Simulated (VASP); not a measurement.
## What goes wrong when the gap of TlBiSe2 is computed with a bad input

Aim: see how common mistakes in a band-structure run show up, on TlBiSe2. The starting structure is a computed structure from the Materials Project. Cell and atoms stay as given unless a step says otherwise.

Main program and level: VASP 6.6.1; Kohn-Sham DFT with plane waves and PAW; LDA.

## (1) Starting point

The structure is trigonal, space group R-3m (No. 166). The conventional cell has a = 4.282 Å, b = 4.282 Å, c = 22.755 Å, α = 90.00°, β = 90.00°, γ = 120.00°. Bi has 6 Se at 2.97 Å nearest. Nearest to Tl lie 6 Se at 3.28 Å. Se has 3 Bi at 2.97 Å and 3 Tl at 3.28 Å nearest. Farther neighbours and most contacts between anions are not listed.

## (2) Reference bands

Input file INCAR:

```
SYSTEM = TlBiSe2
PREC = Accurate
ENCUT = 350
EDIFF = 1E-06
NELM = 100
ISMEAR = 0
SIGMA = 0.03
LREAL = .FALSE.
ALGO = Normal
GGA = CA
NBANDS = 34
LORBIT = 11
LWAVE = .FALSE.
LCHARG = .FALSE.
KPAR = 4
```

Input file POSCAR:

```
TlBiSe2
1.0
    2.1411642013      1.2362017280      7.5849806900
   -2.1411642013      1.2362017280      7.5849806900
    0.0000000000     -2.4724034560      7.5849806900
Bi Tl Se
1 1 2
Direct
    0.0000000000      0.0000000000      0.0000000000
    0.5000000000      0.5000000000      0.5000000000
    0.2611963700      0.2611963700      0.2611963700
    0.7388036300      0.7388036300      0.7388036300
```

Input file KPOINTS:

```
Automatic mesh
0
Gamma
6 6 6
0 0 0
```

Input file KPOINTS_OPT:

```
Line mode
10
Line-mode
Reciprocal
  0.00000000   0.00000000   0.00000000 GAMMA
  0.50000000   0.00000000   0.00000000 L

  0.50000000   0.00000000   0.00000000 L
  0.50000000   0.18437503  -0.18437503 B1

  0.81562497   0.50000000   0.18437503 B
  0.50000000   0.50000000   0.50000000 Z

  0.50000000   0.50000000   0.50000000 Z
  0.00000000   0.00000000   0.00000000 GAMMA

  0.00000000   0.00000000   0.00000000 GAMMA
  0.34218752   0.00000000  -0.34218752 X

  0.65781248   0.34218752   0.00000000 Q
  0.50000000   0.50000000   0.00000000 F

  0.50000000   0.50000000   0.00000000 F
  0.65781248   0.65781248   0.18437503 P1

  0.65781248   0.65781248   0.18437503 P1
  0.50000000   0.50000000   0.50000000 Z

  0.50000000   0.00000000   0.00000000 L
  0.81562497   0.34218752   0.34218752 P
```

The projector-augmented-wave data sets are Bi_d, Tl_d and Se (LDA family, release 64).

Command:

```console
$ mpirun -np 4 vasp_std
```

What it wrote:

```text
[banner, memory and clock lines left out]
running    4 mpi-ranks, on    1 nodes
 distrk:  each k-point on    1 cores,    4 groups
 distr:  one band on    1 cores,    1 groups

 POSCAR found type information on POSCAR BiTlSe
 POSCAR found :  3 types and       4 ions
 LDA part: xc-table for (Slater(with rela. corr.)+CA(PZ))
 , standard interpolation
 POSCAR, INCAR and KPOINTS ok, starting setup
 FFT: planning ... GRIDC
 FFT: planning ... GRID_SOFT
 FFT: planning ... GRID
 WAVECAR not read
 entering main loop
       N       E                     dE             d eps       ncg     rms          rms(c)
DAV:   1     0.259584782897E+03    0.25958E+03   -0.15091E+04  2208   0.848E+02
DAV:   2     0.508401787016E+01   -0.25450E+03   -0.24284E+03  2328   0.251E+02
DAV:   3    -0.173288935105E+02   -0.22413E+02   -0.22073E+02  2604   0.815E+01
DAV:   4    -0.179369325491E+02   -0.60804E+00   -0.60712E+00  2554   0.147E+01
DAV:   5    -0.179566207969E+02   -0.19688E-01   -0.19686E-01  3100   0.255E+00    0.448E+00
DAV:   6    -0.173455933502E+02    0.61103E+00   -0.12259E+00  2864   0.482E+00    0.267E+00
DAV:   7    -0.173405686148E+02    0.50247E-02   -0.25722E-01  2516   0.161E+00    0.144E+00
DAV:   8    -0.173360707584E+02    0.44979E-02   -0.21178E-02  2744   0.883E-01    0.177E-01
DAV:   9    -0.173350307859E+02    0.10400E-02   -0.50547E-03  2698   0.362E-01    0.663E-02
DAV:  10    -0.173350680819E+02   -0.37296E-04   -0.45415E-04  2572   0.889E-02    0.294E-02
DAV:  11    -0.173350758370E+02   -0.77551E-05   -0.37764E-05  2694   0.266E-02    0.156E-02
DAV:  12    -0.173350762763E+02   -0.43921E-06   -0.31564E-06  2630   0.808E-03
   1 F= -.17335076E+02 E0= -.17335065E+02  d E =-.234401E-04
 Start KPOINTS_OPT (optional k-point list driver)
k-point batch [1-32\90]
       N       E                     dE             ncg
DAV:   1     0.181362285727E+03   -0.21170E+05     2208
DAV:   2    -0.808142600168E+04   -0.82628E+04     2396
DAV:   3    -0.882782228965E+04   -0.74640E+03     2648
DAV:   4    -0.884806600718E+04   -0.20244E+02     2462
DAV:   5    -0.884871822736E+04   -0.65222E+00     3132
DAV:   6    -0.884873769284E+04   -0.19465E-01     2702
DAV:   7    -0.884873842029E+04   -0.72744E-03     3226
DAV:   8    -0.884873842788E+04   -0.75948E-05     2040
DAV:   9    -0.884873842853E+04   -0.65024E-06     1802
[...]
k-point batch [65-90\90]
       N       E                     dE             ncg
DAV:   1     0.566484707711E+04   -0.20710E+05     1784
DAV:   2    -0.915910190956E+03   -0.65808E+04     1922
DAV:   3    -0.149729606330E+04   -0.58139E+03     2154
DAV:   4    -0.151287164890E+04   -0.15576E+02     2100
DAV:   5    -0.151336818552E+04   -0.49654E+00     2558
DAV:   6    -0.151338186412E+04   -0.13679E-01     2278
DAV:   7    -0.151338226893E+04   -0.40481E-03     2664
DAV:   8    -0.151338227248E+04   -0.35440E-05     1634
DAV:   9    -0.151338227276E+04   -0.27974E-06     1592
```

Elapsed: 3.1 min, on 4 MPI ranks of Intel Xeon Platinum 8488C (Sapphire Rapids), shared host; peak memory 1.4 GiB; 12 min of CPU time.

The logs omit lines about the potential files and the build; timing stands in the text.

Parts of OUTCAR (step 2):

```text
ion  position               nearest neighbor table
   1  0.000  0.000  0.000-   4 2.97   4 2.97   3 2.97   3 2.97   4 2.97   3 2.97
   2  0.500  0.500  0.500-   3 3.28   3 3.28   4 3.28   4 3.28   3 3.28   4 3.28
   3  0.261  0.261  0.261-   1 2.97   1 2.97   1 2.97   2 3.28   2 3.28   2 3.28
   4  0.739  0.739  0.739-   1 2.97   1 2.97   1 2.97   2 3.28   2 3.28   2 3.28

  LATTYP: Found a trigonal (rhomboedric) cell.
 ALAT       =     7.9777635285
 COS(alpha) =     0.8559319676

 Subroutine GETGRP returns: Found 12 space group operations
 (whereof 12 operations were pure point group operations)

The static configuration has the point symmetry D_3d.

 Found     32 irreducible k-points:

   k-points           NKPTS =     32   k-points in BZ     NKDIM =     32   number of bands    NBANDS=     34

   dimension x,y,z NGX =    50 NGY =   50 NGZ =   50
   dimension x,y,z NGXF=   100 NGYF=  100 NGZF=  100

   ENCUT  =  350.0 eV  25.72 Ry    5.07 a.u.  12.17 12.17 12.17*2*pi/ulx,y,z

   NELECT =      40.0000    total number of electrons

 k-points in reciprocal lattice and weights: Automatic mesh
   0.00000000  0.00000000  0.00000000       0.005
   0.16666667 -0.00000000 -0.00000000       0.028
   0.33333333 -0.00000000 -0.00000000       0.028
   0.50000000  0.00000000 -0.00000000       0.014
   0.16666667  0.16666667 -0.00000000       0.028
   0.33333333  0.16666667 -0.00000000       0.056
   0.50000000  0.16666667 -0.00000000       0.056
  -0.33333333  0.16666667  0.00000000       0.056
  -0.16666667  0.16666667  0.00000000       0.028
[...]
-0.33333333  0.50000000  0.33333333       0.028
   0.50000000  0.50000000  0.50000000       0.005

 average (electrostatic) potential at core
       1-106.9444       2 -84.7568       3 -59.7432       4 -59.7432

 E-fermi :   4.2959

 k-point     1 :       0.0000    0.0000    0.0000
  band No.  band energies     occupation
    ...
     16       2.3281      2.00000
     17       2.3281      2.00000
     18       2.9786      2.00000
     19       2.9786      2.00000
     20       4.2545      1.94875
     21       4.3372      0.05125
     22       5.8510      0.00000
     23       5.8510      0.00000
     24       9.1848      0.00000
     25       9.7251      0.00000
    ...

 k-point     2 :       0.1667   -0.0000   -0.0000
  band No.  band energies     occupation
    ...
     16       1.9036      2.00000
     17       2.2172      2.00000
     18       2.9119      2.00000
     19       2.9934      2.00000
     20       3.4391      2.00000
     21       5.5491      0.00000
     22       6.3581      0.00000
     23       6.6261      0.00000
     24       8.2340      0.00000
     25       8.8229      0.00000
    ...

 k-point     3 :       0.3333   -0.0000   -0.0000
  band No.  band energies     occupation
    ...
     16       1.3285      2.00000
     17       1.9422      2.00000
     18       2.5288      2.00000
     19       2.6882      2.00000
     20       3.0372      2.00000
     21       5.9936      0.00000
     22       6.5375      0.00000
     23       7.0789      0.00000
     24       8.1843      0.00000
     25       8.7943      0.00000
    ...

  Total       -2.3656546     -2.3656546     -2.6483545      0.0000000      0.0000000      0.0000000
  in kB      -31.4642121    -31.4642121    -35.2242421      0.0000000      0.0000000      0.0000000
  external PRESSURE =     -32.7175554 kB  Pullay stress =       0.0000000 kB

  energy-cutoff  :      350.00
  volume of cell :      120.46
      direct lattice vectors                 reciprocal lattice vectors
     2.141164201  1.236201728  7.584980690     0.233517822  0.134821577  0.043946497
    -2.141164201  1.236201728  7.584980690    -0.233517822  0.134821577  0.043946497
     0.000000000 -2.472403456  7.584980690     0.000000000 -0.269643154  0.043946497

 POSITION                                       TOTAL-FORCE (eV/Angst)
 -----------------------------------------------------------------------------------
      0.00000      0.00000      0.00000         0.000000     -0.000000     -0.000000
      0.00000      0.00000     11.37747         0.000000     -0.000000     -0.000000
      0.00000      0.00000      5.94351         0.000000     -0.000000     -0.050902
      0.00000      0.00000     16.81143         0.000000      0.000000      0.050902
 -----------------------------------------------------------------------------------
    total drift:                               -0.000000     -0.000000     -0.000000

  FREE ENERGIE OF THE ION-ELECTRON SYSTEM (eV)
  ---------------------------------------------------
  free  energy   TOTEN  =       -17.3350762763 eV

  energy  without entropy=      -17.3350528362  energy(sigma->0) =      -17.33506456

 total charge
# of ion       s       p       d       tot
------------------------------------------
    1        1.626   1.043   9.957  12.626
    2        1.266   0.210   9.652  11.128
    3        1.480   2.289   0.018   3.786
    4        1.480   2.289   0.018   3.786
--------------------------------------------------
tot          5.852   5.830  19.644  31.326

[... 3 further parts left out ...]
```

Spin-orbit coupling is off here; with elements this heavy it can split and shift levels by tenths of an eV, and by up to about 1 eV where a band edge is a 6p state. At this level the cell is under a tension of 3.3 GPa, so at these settings it is away from equilibrium.

The reference gap is 0.083 eV.

## (3) Bands with a cutoff far too low

A slip made on purpose: a cutoff far too low. Against step 2 the input has ENCUT = 110 (also changed: NELM).

Edit INCAR of step 2 so:

```diff
@@ -2,5 +2,5 @@
 PREC = Accurate
-ENCUT = 350
+ENCUT = 110
 EDIFF = 1E-06
-NELM = 100
+NELM = 60
 ISMEAR = 0
```

POSCAR is that of step 2.

KPOINTS is that of step 2.

KPOINTS_OPT is that of step 2.

Command:

```console
$ mpirun -np 4 vasp_std
```

What it wrote:

```text
[... set-up lines as in an earlier step ...]
 entering main loop
       N       E                     dE             d eps       ncg     rms          rms(c)
DAV:   1     0.129405675415E+03    0.12941E+03   -0.86042E+03  2838   0.299E+02
DAV:   2     0.490594485123E+02   -0.80346E+02   -0.78637E+02  2592   0.108E+02
DAV:   3     0.475723248983E+02   -0.14871E+01   -0.14828E+01  2566   0.136E+01
DAV:   4     0.475691878450E+02   -0.31371E-02   -0.31366E-02  2536   0.689E-01
[...]
DAV:  11     0.705520361194E+02    0.24206E-04   -0.22512E-04  2604   0.505E-02    0.265E-02
DAV:  12     0.705520373269E+02    0.12075E-05   -0.16543E-05  2500   0.164E-02    0.856E-03
DAV:  13     0.705520374833E+02    0.15642E-06   -0.20999E-06  2338   0.628E-03
   1 F= 0.70552037E+02 E0= 0.70552038E+02  d E =-.126936E-06
 Start KPOINTS_OPT (optional k-point list driver)
k-point batch [1-32\90]
       N       E                     dE             ncg
DAV:   1    -0.657309313983E+04   -0.18610E+05     2932
DAV:   2    -0.943047223012E+04   -0.28574E+04     2610
DAV:   3    -0.949947738307E+04   -0.69005E+02     2498
DAV:   4    -0.949972061775E+04   -0.24323E+00     2536
DAV:   5    -0.949972153848E+04   -0.92073E-03     2508
DAV:   6    -0.949972154365E+04   -0.51746E-05     2386
DAV:   7    -0.949972154369E+04   -0.44203E-07     1788
[...]
k-point batch [65-90\90]
       N       E                     dE             ncg
DAV:   1    -0.211463495294E+04   -0.16868E+05     2368
DAV:   2    -0.446230745710E+04   -0.23477E+04     2048
DAV:   3    -0.452041642593E+04   -0.58109E+02     2166
DAV:   4    -0.452062375119E+04   -0.20733E+00     2058
DAV:   5    -0.452062450347E+04   -0.75228E-03     2136
DAV:   6    -0.452062450752E+04   -0.40504E-05     1930
DAV:   7    -0.452062450755E+04   -0.35112E-07     1598
```

Run time: 29 s. Hardware: 4 MPI ranks; peak memory 0.59 GiB.

From OUTCAR (step 3):

```text
  Total     -519.9076922   -519.9076922   -520.3886827      0.0000000      0.0000000      0.0000000
  in kB    -6914.9934894  -6914.9934894  -6921.3908666      0.0000000      0.0000000      0.0000000
  external PRESSURE =   -6917.1259485 kB  Pullay stress =       0.0000000 kB

 POSITION                                       TOTAL-FORCE (eV/Angst)
 -----------------------------------------------------------------------------------
      0.00000      0.00000      0.00000        -0.000000      0.000000      0.000000
      0.00000      0.00000     11.37747         0.000000     -0.000000      0.000000
      0.00000      0.00000      5.94351         0.000000      0.000000      0.528876
      0.00000      0.00000     16.81143         0.000000     -0.000000     -0.528876
 -----------------------------------------------------------------------------------
    total drift:                                0.000000     -0.000000     -0.000000

  FREE ENERGIE OF THE ION-ELECTRON SYSTEM (eV)
  ---------------------------------------------------
  free  energy   TOTEN  =        70.5520374833 eV

  energy  without entropy=       70.5520376102  energy(sigma->0) =       70.55203755

[... 1 part as in an earlier step ...]

[... 2 further parts left out ...]
[key lines of the parts left out:]
E-fermi :   3.8000
```

With a cutoff far too low the gap is 0.160 eV, +0.077 eV from the reference.

## (4) Bands with a fixed density without a density file

A slip made on purpose: a fixed density without a density file. Against step 2 the input has ICHARG = 11 (also changed: NELM).

Edit INCAR of step 3 so:

```diff
@@ -2,3 +2,3 @@
 PREC = Accurate
-ENCUT = 110
+ENCUT = 350
 EDIFF = 1E-06
@@ -15 +15,2 @@
 KPAR = 4
+ICHARG = 11
```

POSCAR is that of step 3.

KPOINTS is that of step 3.

KPOINTS_OPT is that of step 3.

Command:

```console
$ mpirun -np 4 vasp_std
```

What it wrote:

```text
[banner, memory and clock lines left out]
running    4 mpi-ranks, on    1 nodes
[...]
LDA part: xc-table for (Slater(with rela. corr.)+CA(PZ))
 , standard interpolation
 POSCAR, INCAR and KPOINTS ok, starting setup
[...]
WARNING: CHGCAR is incomplete
|                                                                             |
|     EEEEEEE  RRRRRR   RRRRRR   OOOOOOO  RRRRRR      ###     ###     ###     |
|     E        R     R  R     R  O     O  R     R     ###     ###     ###     |
|     E        R     R  R     R  O     O  R     R     ###     ###     ###     |
|     EEEEE    RRRRRR   RRRRRR   O     O  RRRRRR       #       #       #      |
|     E        R   R    R   R    O     O  R   R                               |
|     E        R    R   R    R   O     O  R    R      ###     ###     ###     |
|     EEEEEEE  R     R  R     R  OOOOOOO  R     R     ###     ###     ###     |
|                                                                             |
|     ERROR: charge density could not be read from file CHGCAR for            |
|     ICHARG>10                                                               |
|                                                                             |
|       ---->  I REFUSE TO CONTINUE WITH THIS SICK JOB ... BYE!!! <----       |
|                                                                             |

1
1
1
1
```

The job ended after 4.8 s (4 MPI ranks).

VASP stopped with this message: “ERROR: charge density could not be read from file CHGCAR for ICHARG>10”.

(Part 1 of 2 ends here.)

[Lines on the potential files, build, host, timing and source positions are cut from VASP's logs without a mark.]

[Logs are printed without paths, hosts, clocks, repeated set-up lines and the standing remarks that a program may print on its own settings, such as how far it seeks lower states.]

[Hosts, paths, dates, database ids (printed as entryN), source tags and the programs' standing remarks are cut or masked in the printed files.]
